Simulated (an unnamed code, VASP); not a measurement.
**Cross-check of Al5Ga11As16 (Al0.3Ga0.7As, zinc blende alloy) between VASP and the unnamed code**

Wanted: the spread between two codes on one cell, functional and k mesh. The cell is invented: As first built, before any earlier steps moved the atoms or strained the cell (in the runner's words): 1x2x2 conventional cells of the GaAs type (32 atoms: 5 Al, 11 Ga, 16 As); Ga/Al share their sites, the best of 600 random draws by like-pair counts in two shells; start lattice by linear mixing of the end members' cells; atoms moved at random by 0.02 A. It may not be a known or stable phase. Of the first pair: The structure shown is the end of the unnamed-code relaxation below.

Method: plane waves, with VASP 6.6.1 beside it; PBE with D3(BJ) and LDA, in the unnamed code.

### 1. Set-up

The cell holds 32 atoms: 5 Al, 11 Ga and 16 As. Cell: a = 5.672 Å, b = 11.345 Å, c = 11.348 Å, α = 90.0°, β = 90.0°, γ = 90.0°. It derives from GaAs (GaAs type, space group 216), repeated 1×2×2. As first built, before any earlier steps moved the atoms or strained the cell (in the runner's words): 1x2x2 conventional cells of the GaAs type (32 atoms: 5 Al, 11 Ga, 16 As); Ga/Al share their sites, the best of 600 random draws by like-pair counts in two shells; start lattice by linear mixing of the end members' cells; atoms moved at random by 0.02 A.

### 2. The unnamed code: relaxation, PBE with D3(BJ)

The unnamed code runs on its default PAW (the set named soft_2) files.

This run makes the geometry at which the two programs are then compared.

input.yaml

```yaml
crystal:
  lattice:
    - [5.74019, -0.00094, 0.0026]
    - [-0.00189, 11.48179, 0.00189]
    - [0.0052, 0.00189, 11.48258]
  atoms:
    - { symbol: Al, position: [0.00036, 0.00015, 0.00015] }
    - { symbol: Al, position: [0.00109, 0.24987, 0.75017] }
    - { symbol: Al, position: [0.50092, 0.25016, 0.5005] }
    - { symbol: Al, position: [0.5007, 0.49986, 0.25065] }
    - { symbol: Al, position: [0.00087, 0.49963, 0.50022] }
    - { symbol: Ga, position: [8.0e-05, 0.24977, 0.25025] }
    - { symbol: Ga, position: [0.49994, 0.99989, 0.2504] }
    - { symbol: Ga, position: [0.50012, 0.25003, 0.00032] }
    - { symbol: Ga, position: [0.00037, 8.0e-05, 0.50021] }
    - { symbol: Ga, position: [0.50053, 1.0, 0.75011] }
    - { symbol: Ga, position: [0.99998, 0.49975, 0.00049] }
    - { symbol: Ga, position: [0.00062, 0.74977, 0.25029] }
    - { symbol: Ga, position: [0.50014, 0.74985, 0.00033] }
    - { symbol: Ga, position: [0.99986, 0.74986, 0.75024] }
    - { symbol: Ga, position: [0.50042, 0.49979, 0.75039] }
    - { symbol: Ga, position: [0.50045, 0.7498, 0.5003] }
    - { symbol: As, position: [0.25133, 0.12549, 0.37569] }
    - { symbol: As, position: [0.25114, 0.37534, 0.12574] }
    - { symbol: As, position: [0.75076, 0.12471, 0.12501] }
    - { symbol: As, position: [0.75002, 0.37524, 0.37568] }
    - { symbol: As, position: [0.24919, 0.12503, 0.87523] }
    - { symbol: As, position: [0.24983, 0.37462, 0.62494] }
    - { symbol: As, position: [0.75061, 0.12574, 0.62526] }
    - { symbol: As, position: [0.75123, 0.37451, 0.87497] }
    - { symbol: As, position: [0.25034, 0.62425, 0.37535] }
    - { symbol: As, position: [0.24935, 0.87534, 0.12499] }
    - { symbol: As, position: [0.74949, 0.62457, 0.1256] }
    - { symbol: As, position: [0.75058, 0.875, 0.37531] }
    - { symbol: As, position: [0.25015, 0.62477, 0.87528] }
    - { symbol: As, position: [0.25043, 0.87495, 0.62515] }
    - { symbol: As, position: [0.75126, 0.62444, 0.62489] }
    - { symbol: As, position: [0.75079, 0.87535, 0.87555] }
kpoints:
  mp_grid: { grid: [3, 2, 2], shift: [0.0, 0.5, 0.5] }
hamiltonian:
  xc: pbe
  dispersion: d3bj
scf:
  occupations: { method: fixed }
output:
  forces: true
  stress: true
relax:
  f_tol: 0.02
  max_steps: 25
  cell: { stress_tol: 0.1 }
```

Started as:

```sh
> dft run input.yaml --threads 4 --pin off --max-ram 15360MiB --backend cpu --events-out ev --progress --plain --runs-dir out
```

Numbers of over 12 decimals in the logs are rounded to 6 here.

The program printed:

```text
The last accepted step is kept in <dir> (removed where the run ends without a failure and the disk answers)
Engine: dft, aarch64-unknown-linux-gnu
Pseudopotentials: kind: paw
Pseudopotential: Al, paw, valence charge 3, recommended cutoff 420 eV (normal), Al.paw
Pseudopotential: Ga, paw, valence charge 13, recommended cutoff 420 eV (normal), Ga.paw
Pseudopotential: As, paw, valence charge 15, recommended cutoff 420 eV (normal), As.paw
Functional definition: PBE
  parameter kappa = 0.804
  parameter beta = 0.066725
  exchange = pbe_x(kappa = kappa, mu = beta*pi^2/3)
  correlation = pbe_c(beta = beta)
Crystal: 32 atoms, lattice volume = 756.790 Å³
Basis set: ecut = 420 eV, 14755 PW (Γ), exchange–correlation on 80×160×160 points (8 copies of the dense FFT grid, shifted against one another)
Bands: 239, of which v1, the nominal top of the filled ones, is band 199 counted from 1 (198 counted from 0)
Symmetry: 1 space group operations
Space group: P1 (ITA 1), of the structure as read, at distance tolerance 9.1e-5 Å
k-points: 6 of 12 (time reversal used)
Non-local potential: Al, projectors of the file, l = 0: 2, l = 1: 2, l = 2: 1
Non-local potential: Ga, projectors of the file, l = 0: 2, l = 1: 2, l = 2: 3, l = 3: 1
Non-local potential: As, projectors of the file, l = 0: 2, l = 1: 2, l = 2: 3, l = 3: 1
PAW form: soft (Blöchl's): semilocal exchange-correlation on the pseudo side does not see the compensation charge
PAW one-centre angular grid: Al, 110 points (default); XC on 64 Gauss nodes
PAW one-centre angular grid: Ga, 590 points (default); XC on 64 Gauss nodes
PAW one-centre angular grid: As, 590 points (default); XC on 64 Gauss nodes
Initial density: superposition of atomic densities (neutral atoms: chi_scale 0, normalization atom), corrected by the library's trained network
Initial wavefunctions: pseudopotential atomic-orbital guess
Functional: x = pbe(κ = 0.804, μ = 0.219515), c = pbe(β = 0.066725)
SCF iter   1: F=—  HF=-122021.283346 eV  |F-HF|=—  |Δ(HF+E_count)|=         —  Δρ=1.73e-3  dr2=4.33e-2  ethr=1.77e-3  ⟨swp⟩=5.0  Hψ=4264  notcnv=0  defer=195
preconditioner: auto → Resta (q_TF=auto, 2.451 Å⁻¹)  ε∞=3.5  [insulator: Δε(μ)=1.382 eV  Ē_g=13.131 eV  n_scr=192 (ndim 8)  ℏωp=20.8 eV  f_vac=0.067  ε∞_Penn≈3.5]
SCF iter   2: F=—  HF=-122021.262973 eV  |F-HF|=—  |Δ(HF+E_count)|=   2.04e-2  Δρ=9.43e-4  dr2=1.14e-2  ethr=1.09e-5  ⟨swp⟩=2.0  Hψ=2322  notcnv=0  defer=228
SCF iter   3: F=—  HF=-122021.262891 eV  |F-HF|=—  |Δ(HF+E_count)|=   8.17e-5  Δρ=5.49e-4  dr2=2.08e-3  ethr=2.88e-6  ⟨swp⟩=2.0  Hψ=1968  notcnv=0  defer=228
SCF iter   4: F=—  HF=-122021.261746 eV  |F-HF|=—  |Δ(HF+E_count)|=   1.15e-3  Δρ=1.83e-4  dr2=3.66e-4  ethr=5.22e-7  ⟨swp⟩=2.0  Hψ=1968  notcnv=0  defer=228
SCF iter   5: F=—  HF=-122021.262042 eV  |F-HF|=—  |Δ(HF+E_count)|=   2.96e-4  Δρ=6.57e-5  dr2=3.18e-5  ethr=9.20e-8  ⟨swp⟩=2.0  Hψ=2371  notcnv=0  defer=192
SCF iter   6: F=—  HF=-122021.262454 eV  |F-HF|=—  |Δ(HF+E_count)|=   4.13e-4  Δρ=1.97e-5  dr2=6.83e-6  ethr=7.98e-9  ⟨swp⟩=2.0  Hψ=2436  notcnv=0  defer=192
SCF iter   7: F=—  HF=-122021.262452 eV  |F-HF|=—  |Δ(HF+E_count)|=   2.48e-6  Δρ=7.99e-6  dr2=3.82e-7  ethr=1.72e-9  ⟨swp⟩=2.0  Hψ=2436  notcnv=0  defer=192
SCF iter   8: F=-122021.262453 eV  HF=-122021.262453 eV  |F-HF|=1.05e-7  |Δ(HF+E_count)|=   1.39e-6  Δρ=2.08e-6  dr2=7.67e-8  ethr=2.51e-11  ⟨swp⟩=4.0  Hψ=4925  notcnv=0
SCF 1 converged in 8 iterations: F = -122021.262453 eV  dr2 = 7.67e-8
  greatest PAW one-centre occupation: 0.999 electrons in one spin orbital (limit 2), on the As atom at site 27 (counted from 0), in its partial waves of l = 2
relax step   1: F+E_penalty+E_count = -122021.26245329 eV  Δ(F+E_penalty+E_count) = +0.000e0 eV  max|allowed force component| = 5.825e-3 eV/Å  Δτ_max = 0.0000 Å  P = -2.282 GPa  Ω = 756.790 Å³  (8 SCF iters, dr2 threshold 1.00e-7 eV, accepted)
[...]
relax step   2: F+E_penalty+E_count = -122021.46300699 eV  Δ(F+E_penalty+E_count) = -2.006e-1 eV  max|allowed force component| = 7.282e-3 eV/Å  Δτ_max = 0.0028 Å  P = -0.001 GPa  Ω = 730.288 Å³  energy of the carried Pulay correction = +5.262e-3 eV  (6 SCF iters, dr2 threshold 3.20e-6 eV, accepted)
[...]
relax step   3: F+E_penalty+E_count = -122021.45812464 eV  Δ(F+E_penalty+E_count) = +4.882e-3 eV  max|allowed force component| = 7.283e-3 eV/Å  Δτ_max = 0.0000 Å  P = -0.004 GPa  Ω = 730.288 Å³  stress off target by 3.78e-2 GPa  SCF on the basis re-selected at this cell (its energy is not comparable with the rows above)  (6 SCF iters)
basis re-selected at this cell: Δ(F+E_penalty+E_count) = +4.882e-3 eV, ΔP = -0.003 GPa vs the last step (what re-selecting the basis moved, of the pressure what is left beyond the Pulay correction that the steps carried, after the strain that the cell walked since its last selection, with what the two solves' SCF thresholds leave and, on support functions, any second-order correction that the steps lacked; it is no m [...]
SCF converged after 6 iterations
Free energy (F): -122021.458125 eV
Harris-Foulkes:  -122021.458125 eV  (|F-HF|=1.60e-9)
Internal energy: -122021.458125 eV  (E = F + TS)
E sigma→0 (E₀):  -122021.458125 eV
Fermi energy:    7.445469 eV
--- Per-component energies (eV) ---
  E_band       = -4851.577072
  E_kinetic    = 3044.274930
  E_local      = -56650.395416  (includes V_loc(G=0)·N_el)
  E_nonlocal   = -6002.193441
  E_hartree    = 28824.326923
  E_xc         = -2226.692923
  E_vxc        = -2052.004238  (∫ρ·V_xc dr)
  E_paw        = -53583.947759  (= ΣΔE_a)
  E_vpaw       = -839.909136  (= ΣTr[D̂ρ^β])
  E_aug_tail   = -0.001355  (compensation charges beyond the density's cutoff)
  E_ewald      = -35416.608888
  E_disp       = -10.220197  (pairwise vdW)
  E_smearing   = -0.000000  (= −TS)
  E_closure    = 0.000000  (closes the sum)
  Σ components = -122021.458125   (vs F -122021.458125, Δ=0.00e0)
--- Forces (eV/Å), atoms counted from 1 ---
  atom   1  Al     0.00018743    -0.00440699     0.00253106
  atom   2  Al    -0.00239466    -0.00382392    -0.00004432
  atom   3  Al    -0.00227797    -0.00505713    -0.00016310
  atom   4  Al    -0.00221215    -0.00194824    -0.00063141
  atom   5  Al    -0.00214080    -0.00092338     0.00157320
  atom   6  Ga     0.00025306    -0.00533769    -0.00071309
  atom   7  Ga     0.00041296    -0.00160466     0.00220435
  atom   8  Ga    -0.00045911    -0.00240790     0.00357671
  atom   9  Ga    -0.00240161    -0.00642754     0.00035157
  atom  10  Ga    -0.00223095    -0.00458502     0.00145946
  atom  11  Ga    -0.00153871    -0.00201310    -0.00181480
  atom  12  Ga    -0.00326966    -0.00125403     0.00145632
  atom  13  Ga     0.00011658    -0.00450581     0.00136163
  atom  14  Ga    -0.00060907    -0.00400704    -0.00013513
  atom  15  Ga    -0.00026776     0.00041752     0.00420869
  atom  16  Ga    -0.00197488    -0.00040838     0.00257213
  atom  17  As    -0.00071075     0.00145132    -0.00367706
  atom  18  As     0.00122656     0.00062075    -0.00231355
  atom  19  As    -0.00296188     0.00522569     0.00243056
  atom  20  As     0.00314821    -0.00052738    -0.00322127
  atom  21  As     0.00568800     0.00220155    -0.00178135
  atom  22  As     0.00222025     0.00503982     0.00098742
  atom  23  As     0.00292286    -0.00214783    -0.00108396
  atom  24  As    -0.00103916     0.00693719     0.00240831
  atom  25  As     0.00133430     0.00728309    -0.00002644
  atom  26  As     0.00077222     0.00186541     0.00074434
  atom  27  As     0.00387094     0.00549281    -0.00562221
  atom  28  As     0.00371919     0.00427299    -0.00108335
  atom  29  As     0.00063345     0.00153030    -0.00103676
  atom  30  As     0.00234558     0.00321297    -0.00280327
  atom  31  As    -0.00033212     0.00481127     0.00170277
  atom  32  As    -0.00203063     0.00102344    -0.00341754
  max |Σ_I F_I| component: 2.57e-7 eV/Å
--- Stress (GPa, compression-positive) ---
       -0.005461      -0.008444       0.025099
       -0.008444      -0.001654       0.015094
        0.025099       0.015094      -0.004617
  P = ⅓ Tr σ = -0.0039 GPa (-0.039 kbar)
--- Relaxed structure (2 steps of the walk, 2 accepted, 1 SCFs on fresh bases) ---
  F+E_penalty+E_count = -122021.45812464 eV   max|allowed force component| = 7.283e-3 eV/Å   (the final SCF, on the basis selected at the relaxed cell)
  cell:  # Å, volume = 730.2876 Å³
    - [5.672270, 0.000619952, -0.00178291]
    - [0.00123092, 11.345303, -0.00267623]
    - [-0.00356833, -0.0026769, 11.348044]
  atoms:
    - { symbol: Al, position: [0.000794773, 0.000107868, 0.000201267] }
    - { symbol: Al, position: [0.00116887, 0.249898, 0.750086] }
    - { symbol: Al, position: [0.500803, 0.250257, 0.500406] }
    - { symbol: Al, position: [0.500695, 0.499896, 0.250606] }
    - { symbol: Al, position: [0.000805821, 0.499688, 0.500186] }
    - { symbol: Ga, position: [0.000203709, 0.249903, 0.250220] }
    - { symbol: Ga, position: [0.500104, 1.000029, 0.250346] }
    - { symbol: Ga, position: [0.500213, 0.250101, 0.000335735] }
    - { symbol: Ga, position: [0.000281385, 0.000122134, 0.500223] }
    - { symbol: Ga, position: [0.500608, 1.000039, 0.750253] }
    - { symbol: Ga, position: [1.000104, 0.499852, 0.000303748] }
    - { symbol: Ga, position: [0.000762532, 0.749873, 0.250244] }
    - { symbol: Ga, position: [0.500600, 0.749931, 0.000295483] }
    - { symbol: Ga, position: [0.999874, 0.749902, 0.750235] }
    - { symbol: Ga, position: [0.500473, 0.499920, 0.750335] }
    - { symbol: Ga, position: [0.500282, 0.749885, 0.500339] }
    - { symbol: As, position: [0.251009, 0.125364, 0.375716] }
    - { symbol: As, position: [0.250868, 0.375275, 0.125678] }
    - { symbol: As, position: [0.750863, 0.124622, 0.125000] }
    - { symbol: As, position: [0.749883, 0.375166, 0.375655] }
    - { symbol: As, position: [0.249211, 0.124996, 0.875326] }
    - { symbol: As, position: [0.249726, 0.374602, 0.624968] }
    - { symbol: As, position: [0.750281, 0.125604, 0.625284] }
    - { symbol: As, position: [0.751076, 0.374436, 0.874929] }
    - { symbol: As, position: [0.250183, 0.624209, 0.375369] }
    - { symbol: As, position: [0.249702, 0.875181, 0.125040] }
    - { symbol: As, position: [0.749662, 0.624471, 0.125624] }
    - { symbol: As, position: [0.750345, 0.874885, 0.375337] }
    - { symbol: As, position: [0.250240, 0.624806, 0.875311] }
    - { symbol: As, position: [0.250212, 0.874949, 0.625290] }
    - { symbol: As, position: [0.751003, 0.624401, 0.624903] }
    - { symbol: As, position: [0.750910, 0.875239, 0.875615] }
```

Elapsed: 93 s, on 4 threads of Arm Neoverse V2, shared host; peak memory 3.4 GiB.

### 3. VASP: single point, PBE with D3(BJ), relaxed cell

The same cell, functional and mesh now go to VASP, with its own data sets.

Lines of VASP's logs that name or quote its potential files are left out.

INCAR

```
SYSTEM = Al5Ga11As16
PREC = Accurate
ENCUT = 500
EDIFF = 1E-06
NELM = 120
ISMEAR = 0
SIGMA = 0.01
LREAL = Auto
ALGO = Normal
GGA = PE
IVDW = 12
NBANDS = 144
LORBIT = 11
LWAVE = .FALSE.
LCHARG = .FALSE.
ISIF = 2
ISYM = 0
LASPH = .TRUE.
GGA_COMPAT = .FALSE.
EFERMI = MIDGAP
KPAR = 4
```

POSCAR

```
Al5Ga11As16
1.0
    5.6722700000      0.0006200000     -0.0017830000
    0.0012310000     11.3453030000     -0.0026760000
   -0.0035680000     -0.0026770000     11.3480440000
Al Ga As
5 11 16
Direct
    0.0007900000      0.0001100000      0.0002000000
    0.0011700000      0.2499000000      0.7500900000
    0.5008000000      0.2502600000      0.5004100000
    0.5007000000      0.4999000000      0.2506100000
    0.0008100000      0.4996900000      0.5001900000
    0.0002000000      0.2499000000      0.2502200000
    0.5001000000      0.0000300000      0.2503500000
    0.5002100000      0.2501000000      0.0003400000
    0.0002800000      0.0001200000      0.5002200000
    0.5006100000      0.0000400000      0.7502500000
    0.0001000000      0.4998500000      0.0003000000
    0.0007600000      0.7498700000      0.2502400000
    0.5006000000      0.7499300000      0.0003000000
    0.9998700000      0.7499000000      0.7502400000
    0.5004700000      0.4999200000      0.7503400000
    0.5002800000      0.7498900000      0.5003400000
    0.2510100000      0.1253600000      0.3757200000
    0.2508700000      0.3752800000      0.1256800000
    0.7508600000      0.1246200000      0.1250000000
    0.7498800000      0.3751700000      0.3756600000
    0.2492100000      0.1250000000      0.8753300000
    0.2497300000      0.3746000000      0.6249700000
    0.7502800000      0.1256000000      0.6252800000
    0.7510800000      0.3744400000      0.8749300000
    0.2501800000      0.6242100000      0.3753700000
    0.2497000000      0.8751800000      0.1250400000
    0.7496600000      0.6244700000      0.1256200000
    0.7503400000      0.8748900000      0.3753400000
    0.2502400000      0.6248100000      0.8753100000
    0.2502100000      0.8749500000      0.6252900000
    0.7510000000      0.6244000000      0.6249000000
    0.7509100000      0.8752400000      0.8756100000
```

KPOINTS

```
Points of the shifted mesh
12
Reciprocal
 0.0000000000  0.2500000000  0.2500000000 1
 0.0000000000  0.2500000000  0.7500000000 1
 0.0000000000  0.7500000000  0.2500000000 1
 0.0000000000  0.7500000000  0.7500000000 1
 0.3333333333  0.2500000000  0.2500000000 1
 0.3333333333  0.2500000000  0.7500000000 1
 0.3333333333  0.7500000000  0.2500000000 1
 0.3333333333  0.7500000000  0.7500000000 1
 0.6666666667  0.2500000000  0.2500000000 1
 0.6666666667  0.2500000000  0.7500000000 1
 0.6666666667  0.7500000000  0.2500000000 1
 0.6666666667  0.7500000000  0.7500000000 1
```

The projector-augmented-wave data sets are Al, Ga_d and As (PBE family, release 64).

Started as:

```sh
> mpirun -np 4 vasp_std
```

The program printed:

```text
[banner, memory and clock lines left out]
running    4 mpi-ranks, on    1 nodes
[...]
LDA part: xc-table for (Slater+PW92), standard interpolation
 POSCAR, INCAR and KPOINTS ok, starting setup
[...]
entering main loop
       N       E                     dE             d eps       ncg     rms          rms(c)
DAV:   1     0.256360586165E+04    0.25636E+04   -0.91289E+04  3552   0.201E+03
DAV:   2     0.441516922717E+03   -0.21221E+04   -0.20536E+04  3664   0.585E+02
DAV:   3    -0.819978031504E+02   -0.52351E+03   -0.48607E+03  4336   0.201E+02
DAV:   4    -0.136576154124E+03   -0.54578E+02   -0.53408E+02  4200   0.616E+01
[...]
DAV:  15    -0.137660135737E+03   -0.13244E-05   -0.22560E-05  4560   0.602E-02    0.387E-03
DAV:  16    -0.137660137501E+03   -0.17640E-05   -0.13744E-05  3848   0.161E-02    0.173E-03
DAV:  17    -0.137660137576E+03   -0.75197E-07   -0.10269E-06  2136   0.136E-02
   1 F= -.14787772E+03 E0= -.14787772E+03  d E =0.000000E+00
```

Parts of OUTCAR (step 3):

```text
 Edisp (eV)  -10.21759

  Total       0.90737     0.92132     0.90781    -0.03450     0.06454     0.10523
  in kB       1.99068     2.02129     1.99164    -0.07569     0.14159     0.23086
  external pressure =        2.00 kB  Pullay stress =        0.00 kB

 POSITION                                       TOTAL-FORCE (eV/Angst)
 -----------------------------------------------------------------------------------
      0.00448      0.00125      0.00227        -0.001077     -0.004617      0.003329
      0.00427      2.83318      8.51138        -0.005394     -0.003736      0.000160
      2.83920      2.83825      5.67711        -0.003706     -0.007464     -0.001809
      2.83983      5.67116      2.84170        -0.003742     -0.001717     -0.002928
      0.00342      5.66780      5.67484        -0.004054      0.000907      0.001864
      0.00055      2.83452      2.83884        -0.000222     -0.004022     -0.002965
      2.83581     -0.00002      2.84009         0.000432     -0.002055     -0.000307
      2.83763      2.83777      0.00230        -0.000461     -0.002096      0.001441
     -0.00020      0.00002      5.67652        -0.003799     -0.008816     -0.000918
      2.83692     -0.00124      8.51298        -0.005373     -0.005494      0.000575
      0.00118      5.67095      0.00207        -0.000991     -0.000023     -0.003839
      0.00434      8.50683      2.83773        -0.006491      0.000686      0.001228
      2.84046      8.50849      0.00051        -0.002191     -0.003411     -0.000614
      5.66978      8.50645      8.50997         0.001237     -0.002500     -0.002880
[...]
-----------------------------------------------------------------------------------
    total drift:                                0.003189     -0.004549     -0.018639

  FREE ENERGIE OF THE ION-ELECTRON SYSTEM (eV)
  ---------------------------------------------------
  free  energy   TOTEN  =      -147.8777233666 eV

  energy  without entropy=     -147.8777233666  energy(sigma->0) =     -147.87772337

[... 3 further parts left out ...]
[key lines of the parts left out:]
E-fermi :   4.5349
```

The run ends at a pressure of 0.20 GPa, with forces up to 0.0096 eV/Å.

### 4. Side by side

Known differences besides the potentials themselves: fixed occupations in the unnamed code, narrow Gaussian smearing in VASP; the data sets hold 398 valence electrons in the unnamed code (on its default PAW (the set named soft_2) files) and 238 in VASP; the cutoff is 420 eV in the unnamed code and 500 eV in VASP (PREC = Accurate, projectors in real space); the unnamed code's pressure holds a Pulay correction, VASP's none. Total energies have different zeros and are not compared.

Compared:

```csv
quantity,unnamed code,VASP,difference
pressure (GPa),0.00,0.20,-0.20
gap on the k mesh (eV),1.508,1.504,+0.004
```

The largest component of a force difference here is 7 meV/Å. A gap on the mesh is an upper bound, since the band edges may lie between its points.

(Continued in part 2 of 2.)

[Lines on the potential files, build, host, timing and source positions are cut from VASP's logs without a mark.]

[Logs are printed without paths, hosts, clocks, repeated set-up lines and the standing remarks that a program may print on its own settings, such as how far it seeks lower states.]

[Hosts, paths, dates, database ids (printed as entryN), source tags and the programs' standing remarks are cut or masked in the printed files.]

[VASP runs that did not converge can be left out without a line of their own.]
